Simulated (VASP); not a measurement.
# AlIr (Pm-3m) in VASP: single point with r2SCAN+D3(BJ)

Aim: the single point of AlIr with r2SCAN+D3(BJ).

Everything below comes from runs of VASP 6.6.1. Logs are shortened: lines on timing, memory, paths and dates and some standing lists are left out, and cuts for length are marked.

## Step 1: The cell of the first run

The structure is cubic, space group Pm-3m (No. 221). Conventional cell: a = 2.894 Å, b = 2.894 Å, c = 2.894 Å, α = 90.00°, β = 90.00°, γ = 90.00°. Al (site symmetry m-3m) has 8 Ir at 2.51 Å and 6 Al at 2.89 Å within 3.3 Å. Within 3.3 Å of Ir (site symmetry m-3m) lie 8 Al at 2.51 Å and 6 Ir at 2.89 Å.

## Step 2: Single point, r2SCAN+D3(BJ)

File POSCAR:

```
AlIr
1.0
    2.8939896295      0.0000000000      0.0000000000
    0.0000000000      2.8939896295      0.0000000000
    0.0000000000      0.0000000000      2.8939896295
Al Ir
1 1
Direct
    0.0000000000      0.0000000000      0.0000000000
    0.5000000000      0.5000000000      0.5000000000
```

File INCAR.step1:

```
SYSTEM = AlIr
PREC = Accurate ; ENCUT = 550
ISMEAR = -1 ; SIGMA = 0.1
LREAL = .FALSE. ; LASPH = .TRUE.
NELM = 120 ; NBANDS = 13
GGA = PE ; ALGO = Normal
EDIFF = 1E-5 ; LWAVE = .TRUE.
LCHARG = .FALSE. ; GGA_COMPAT = .FALSE.
```

File INCAR.step2:

```
SYSTEM = AlIr
PREC = Accurate ; ENCUT = 550
EDIFF = 1E-6 ; ISMEAR = -1
SIGMA = 0.1 ; LREAL = .FALSE.
LASPH = .TRUE. ; NELM = 120
ALGO = Normal ; ISIF = 2
LWAVE = .FALSE. ; LCHARG = .FALSE.
METAGGA = R2SCAN ; LMIXTAU = .TRUE.
IVDW = 12 ; VDW_S6 = 1.0
VDW_S8 = 0.78981345 ; VDW_A1 = 0.49484001
VDW_A2 = 5.73083694 ; NBANDS = 13
ISTART = 1 ; GGA_COMPAT = .FALSE.
```

File KPOINTS:

```
Automatic mesh
0
G
  10 10 10
  0 0 0
```

Potentials or basis: VASP PAW PBE potentials, release 64 (Al, Ir).

Run with:

```sh
cat potpaw_PBE.64/Al/POTCAR potpaw_PBE.64/Ir/POTCAR > POTCAR
cp INCAR.step1 INCAR
mpirun -np 1 vasp_std > vasp.out
cp INCAR.step2 INCAR
mpirun -np 1 vasp_std > vasp.out
```

OUTCAR:

```text
SYSTEM = AlIr
   PREC = Accurate
   ENCUT = 550
   EDIFF = 1E-6
   ISMEAR = -1
   LREAL = .FALSE.
   LASPH = .TRUE.
   NELM = 120
   ISIF = 2
   METAGGA = R2SCAN
   IVDW = 12
   ISTART = 1
 IVDW          = 12

 ion  position               nearest neighbor table
   1  0.000  0.000  0.000-   2 2.51   2 2.51   2 2.51   2 2.51   2 2.51   2 2.51   2 2.51   2 2.51

   2  0.500  0.500  0.500-   1 2.51   1 2.51   1 2.51   1 2.51   1 2.51   1 2.51   1 2.51   1 2.51

  LATTYP: Found a simple cubic cell.
 ALAT       =     2.8939896295

  Lattice vectors:

 A1 = (   2.8939896295,   0.0000000000,   0.0000000000)
 A2 = (   0.0000000000,   2.8939896295,   0.0000000000)
 A3 = (   0.0000000000,   0.0000000000,   2.8939896295)

Analysis of symmetry for initial positions (statically):
=====================================================================
 Subroutine PRICEL returns:
 Original cell was already a primitive cell.

 Routine SETGRP: Setting up the symmetry group for a
 simple cubic supercell.

 Subroutine GETGRP returns: Found 48 space group operations
 (whereof 48 operations were pure point group operations)
 out of a pool of 48 trial point group operations.

The static configuration has the point symmetry O_h .

Analysis of symmetry for dynamics (positions and initial velocities):
=====================================================================
 Subroutine PRICEL returns:
 Original cell was already a primitive cell.

 Routine SETGRP: Setting up the symmetry group for a
 simple cubic supercell.

 Subroutine GETGRP returns: Found 48 space group operations
 (whereof 48 operations were pure point group operations)
 out of a pool of 48 trial point group operations.

The dynamic configuration has the point symmetry O_h .

 Subroutine INISYM returns: Found 48 space group operations
 (whereof 48 operations are pure point group operations),
 and found     1 'primitive' translations

----------------------------------------------------------------------------------------

                                     Primitive cell

  volume of cell :      24.2377

  direct lattice vectors                    reciprocal lattice vectors
     2.893989630  0.000000000  0.000000000     0.345543740  0.000000000  0.000000000
     0.000000000  2.893989630  0.000000000     0.000000000  0.345543740  0.000000000
     0.000000000  0.000000000  2.893989630     0.000000000  0.000000000  0.345543740

  length of vectors
     2.893989630  2.893989630  2.893989630     0.345543740  0.345543740  0.345543740

  position of ions in fractional coordinates (direct lattice)
     0.000000000  0.000000000  0.000000000
     0.500000000  0.500000000  0.500000000

  ion indices of the primitive-cell ions
   primitive index   ion index
                 1           1
                 2           2

----------------------------------------------------------------------------------------

 KPOINTS: Automatic mesh

Automatic generation of k-mesh.
 Grid dimensions read from file:
 generate k-points for:   10   10   10

 Generating k-lattice:

  Cartesian coordinates                     Fractional coordinates (reciprocal lattice)
     0.034554374  0.000000000  0.000000000     0.100000000  0.000000000  0.000000000
     0.000000000  0.034554374  0.000000000     0.000000000  0.100000000  0.000000000
     0.000000000  0.000000000  0.034554374     0.000000000  0.000000000  0.100000000

  Length of vectors
     0.034554374  0.034554374  0.034554374

  Shift w.r.t. Gamma in fractional coordinates (k-lattice)
     0.000000000  0.000000000  0.000000000

 Subroutine IBZKPT returns following result:
 ===========================================

 Found     56 irreducible k-points:

 Following reciprocal coordinates:
            Coordinates               Weight
  0.000000  0.000000  0.000000      1.000000
  0.100000  0.000000  0.000000      6.000000
  0.200000  0.000000  0.000000      6.000000
  0.300000  0.000000  0.000000      6.000000
  0.400000  0.000000  0.000000      6.000000
  0.500000  0.000000  0.000000      3.000000
[... 16 lines left out ...]
  0.200000  0.100000  0.100000     24.000000
  0.300000  0.100000  0.100000     24.000000
 [... further k-points ...]
   k-points           NKPTS =     56   k-points in BZ     NKDIM =     56   number of bands    NBANDS=     13
   number of dos      NEDOS =    301   number of ions     NIONS =      2
   total plane-waves  NPLWV =  13824
   dimension x,y,z NGX =    24 NGY =   24 NGZ =   24
   dimension x,y,z NGXF=    48 NGYF=   48 NGZF=   48
   ions per type =               1   1
   NGX,Y,Z   is equivalent  to a cutoff of  13.79, 13.79, 13.79 a.u.
   NGXF,Y,Z  is equivalent  to a cutoff of  27.57, 27.57, 27.57 a.u.
 SYSTEM =  AlIr
   PREC   = accura    normal or accurate (medium, high low for compatibility)
   ISTART =      1    job   : 0-new  1-cont  2-samecut
   ICHARG =      0    charge: 1-file 2-atom 10-const
   ISPIN  =      1    spin polarized calculation?
   LNONCOLLINEAR =      F non collinear calculations
   LSORBIT =      F    spin-orbit coupling
   LASPH  =      T    aspherical Exc in radial PAW
   ENCUT  =  550.0 eV  40.42 Ry    6.36 a.u.   5.53  5.53  5.53*2*pi/ulx,y,z
   NELM   =    120;   NELMIN=  2; NELMDL=  0     # of ELM steps
   EDIFF  = 0.1E-05   stopping-criterion for ELM
   LREAL  =      F    real-space projection
   EDIFFG = 0.1E-04   stopping-criterion for IOM
   NSW    =      0    number of steps for IOM
   IBRION =     -1    ionic relax: 0-MD 1-quasi-New 2-CG
   NFREE  =      0    steps in history (QN), initial steepest desc. (CG)
   ISIF   =      2    stress and relaxation
   ISYM   =      2    0-nonsym 1-usesym 2-fastsym
   POTIM  = 0.5000    time-step for ionic-motion
   TEBEG  =    0.0;   TEEND  =   0.0 temperature during run
   PSTRESS=    0.0 pullay stress
   NELECT =      12.0000    total number of electrons
   NUPDOWN=      -1.0000    fix difference up-down
   EMIN   =  10.00;   EMAX   =-10.00  energy-range for DOS
   EFERMI =   0.00;   METHOD = LEGACY
   ISMEAR =    -1;   SIGMA  =   0.10  broadening in eV -4-tet -1-fermi 0-gaus
   EFERMI_NEDOS =   21; number of points for ismear=-14 and -15
   IALGO  =     38    algorithm
   IMIX   =      4    mixing-type and parameters
     AMIX     =   0.40;   BMIX     =  1.00
     AMIX_MAG =   1.60;   BMIX_MAG =  1.00
  volume/ion in A,a.u.               =      12.12        81.78
  Fermi-wavevector in a.u.,A,eV,Ry     =   1.295105  2.447393 22.821007  1.677297
  Thomas-Fermi vector in A             =   2.426646
   LORBIT       =      0    0 simple, 1 ext, 2 COOP (PROOUT), +10 PAW based schemes
   METAGGA = R2SCAN    functional components
   LHFCALC =     F    Hartree Fock is set to
   AEXX    =    0.0000 exact exchange contribution
   IVDW    =    12    specifies the selected vdW correction
   LEPSILON=     F    determine dielectric tensor
   LRPA    =     F    only Hartree local field effects (RPA)
 non-spin polarized calculation
  energy-cutoff  :      550.00
  volume of cell :       24.24
 maximum number of plane-waves:       739
 NGX is ok and might be reduce to    24
   NGX = 11   NGY = 11   NGZ = 11

 number of electron      12.0000001 magnetization

 Free energy of the ion-electron system (eV)
  ---------------------------------------------------
  ext. energy  EPLUGINS =         0.00000000
  ---------------------------------------------------
  free energy    TOTEN  =       -60.99438427 eV

  energy without entropy =      -60.97747678  energy(sigma->0) =      -60.98593053

 E-fermi :  12.5848     XC(G=0): -14.3138

 val. band max:       12.5208717087   @ k =   0.5000   0.4000   0.0000
 cond. band min:      12.5896295172   @ k =   0.5000   0.4000   0.3000
 fundamental gap:      0.0687578084
 Fermi energy:        12.5848468412

 k-point     1 :       0.0000    0.0000    0.0000
  band No.  band energies     occupation
      1      -1.5403      2.00000
      2       5.3787      2.00000
      3       5.3787      2.00000
      4      10.2415      2.00000
      5      10.2415      2.00000
      6      10.2415      2.00000
      7      17.2771      0.00000
      8      17.2771      0.00000
      9      17.2771      0.00000
     10      23.1542      0.00000
     11      23.1542      0.00000
     12      26.8766      0.00000
     13      32.1988      0.00000

 k-point     2 :       0.1000    0.0000    0.0000
  band No.  band energies     occupation
      1      -1.3083      2.00000
      2       5.4608      2.00000
      3       5.4814      2.00000
      4       9.9339      2.00000
      5       9.9339      2.00000
      6      10.2736      2.00000
      7      16.2982      0.00000
      8      17.7381      0.00000
      9      17.7381      0.00000
     10      22.5065      0.00000
     11      23.8185      0.00000
     12      27.6600      0.00000
     13      31.7497      0.00000

 k-point     3 :       0.2000    0.0000    0.0000
  band No.  band energies     occupation
      1      -0.6399      2.00000
      2       5.6735      2.00000
      3       5.6863      2.00000
      4       9.2528      2.00000
      5       9.2528      2.00000
      6      10.3591      2.00000
      7      14.5853      0.00000
      8      18.8708      0.00000
      9      18.8708      0.00000
     10      21.0980      0.00000
     11      24.6255      0.00000
     12      29.9724      0.00000
     13      30.3440      0.00000
[... 305 lines left out ...]
 k-point    23 :       0.2000    0.1000    0.1000
  band No.  band energies     occupation
      1      -0.1951      2.00000
      2       5.8806      2.00000
      3       5.8808      2.00000
      4       8.8849      2.00000
      5       8.9742      2.00000
      6       9.7684      2.00000
      7      15.3325      0.00000
      8      18.0909      0.00000
      9      18.1665      0.00000
     10      22.3573      0.00000
     11      25.1225      0.00000
     12      28.9492      0.00000
     13      30.3222      0.00000

 k-point    24 :       0.3000    0.1000    0.1000
  band No.  band energies     occupation
      1       0.8043      2.00000
      2       5.7175      2.00000
      3       6.1841      2.00000
      4       8.2205      2.00000
      5       8.4975      2.00000
      6       9.8891      2.00000
      7      13.8758      0.00000
      8      18.9963      0.00000
      9      19.2945      0.00000
     10      21.4964      0.00000
     11      26.1630      0.00000
     12      27.1204      0.00000
     13      28.8280      0.00000

 [... further k-points ...]

------------------------ aborting loop because EDIFF is reached ----------------------------------------

 Edisp (eV)   -0.60292

 E8    (eV) :    -0.2195

  FORCE on cell =-STRESS in cart. coord.  units (eV):
  Direction    XX          YY          ZZ          XY          YZ          ZX
  --------------------------------------------------------------------------------------
  -------------------------------------------------------------------------------------
  Total       4.36092     4.36092     4.36092     0.00000    -0.00000     0.00000
  in kB     288.26915   288.26915   288.26915     0.00000    -0.00000     0.00000
  external pressure =      288.27 kB  Pullay stress =        0.00 kB

 VOLUME and BASIS-vectors are now :
 -----------------------------------------------------------------------------
  energy-cutoff  :      550.00
  volume of cell :       24.24
      direct lattice vectors                 reciprocal lattice vectors
     2.893989630  0.000000000  0.000000000     0.345543740  0.000000000  0.000000000
     0.000000000  2.893989630  0.000000000     0.000000000  0.345543740  0.000000000
     0.000000000  0.000000000  2.893989630     0.000000000  0.000000000  0.345543740

 POSITION                                       TOTAL-FORCE (eV/Angst)
 -----------------------------------------------------------------------------------
      0.00000      0.00000      0.00000         0.000000      0.000000      0.000000
      1.44699      1.44699      1.44699         0.000000      0.000000      0.000000
 -----------------------------------------------------------------------------------
    total drift:                                0.000000     -0.000000     -0.000000

  FREE ENERGIE OF THE ION-ELECTRON SYSTEM (eV)
  ---------------------------------------------------
  free  energy   TOTEN  =       -61.5973035723 eV

  energy  without entropy=      -61.5803960850  energy(sigma->0) =      -61.58884983
```

Wall time 45 s (1 thread of Intel Xeon (Emerald Rapids), shared host); peak memory 0.17 GiB.

What came out:

* Free energy: -61.5973 eV
* Pressure: 28.8 GPa
* Band gap on the k mesh: zero (bands 6 and 7 overlap by 2.13 eV)
* Dispersion energy per atom: -0.301 eV

Caveat: three body term missing; the cell stands under pressure; the PAW data sets were made with another functional, which shifts forces and pressure a little; spin-orbit coupling is left out, which moves the levels of the heavy elements.

The gap in the log of VASP goes by the Fermi energy; the results here count the filled bands.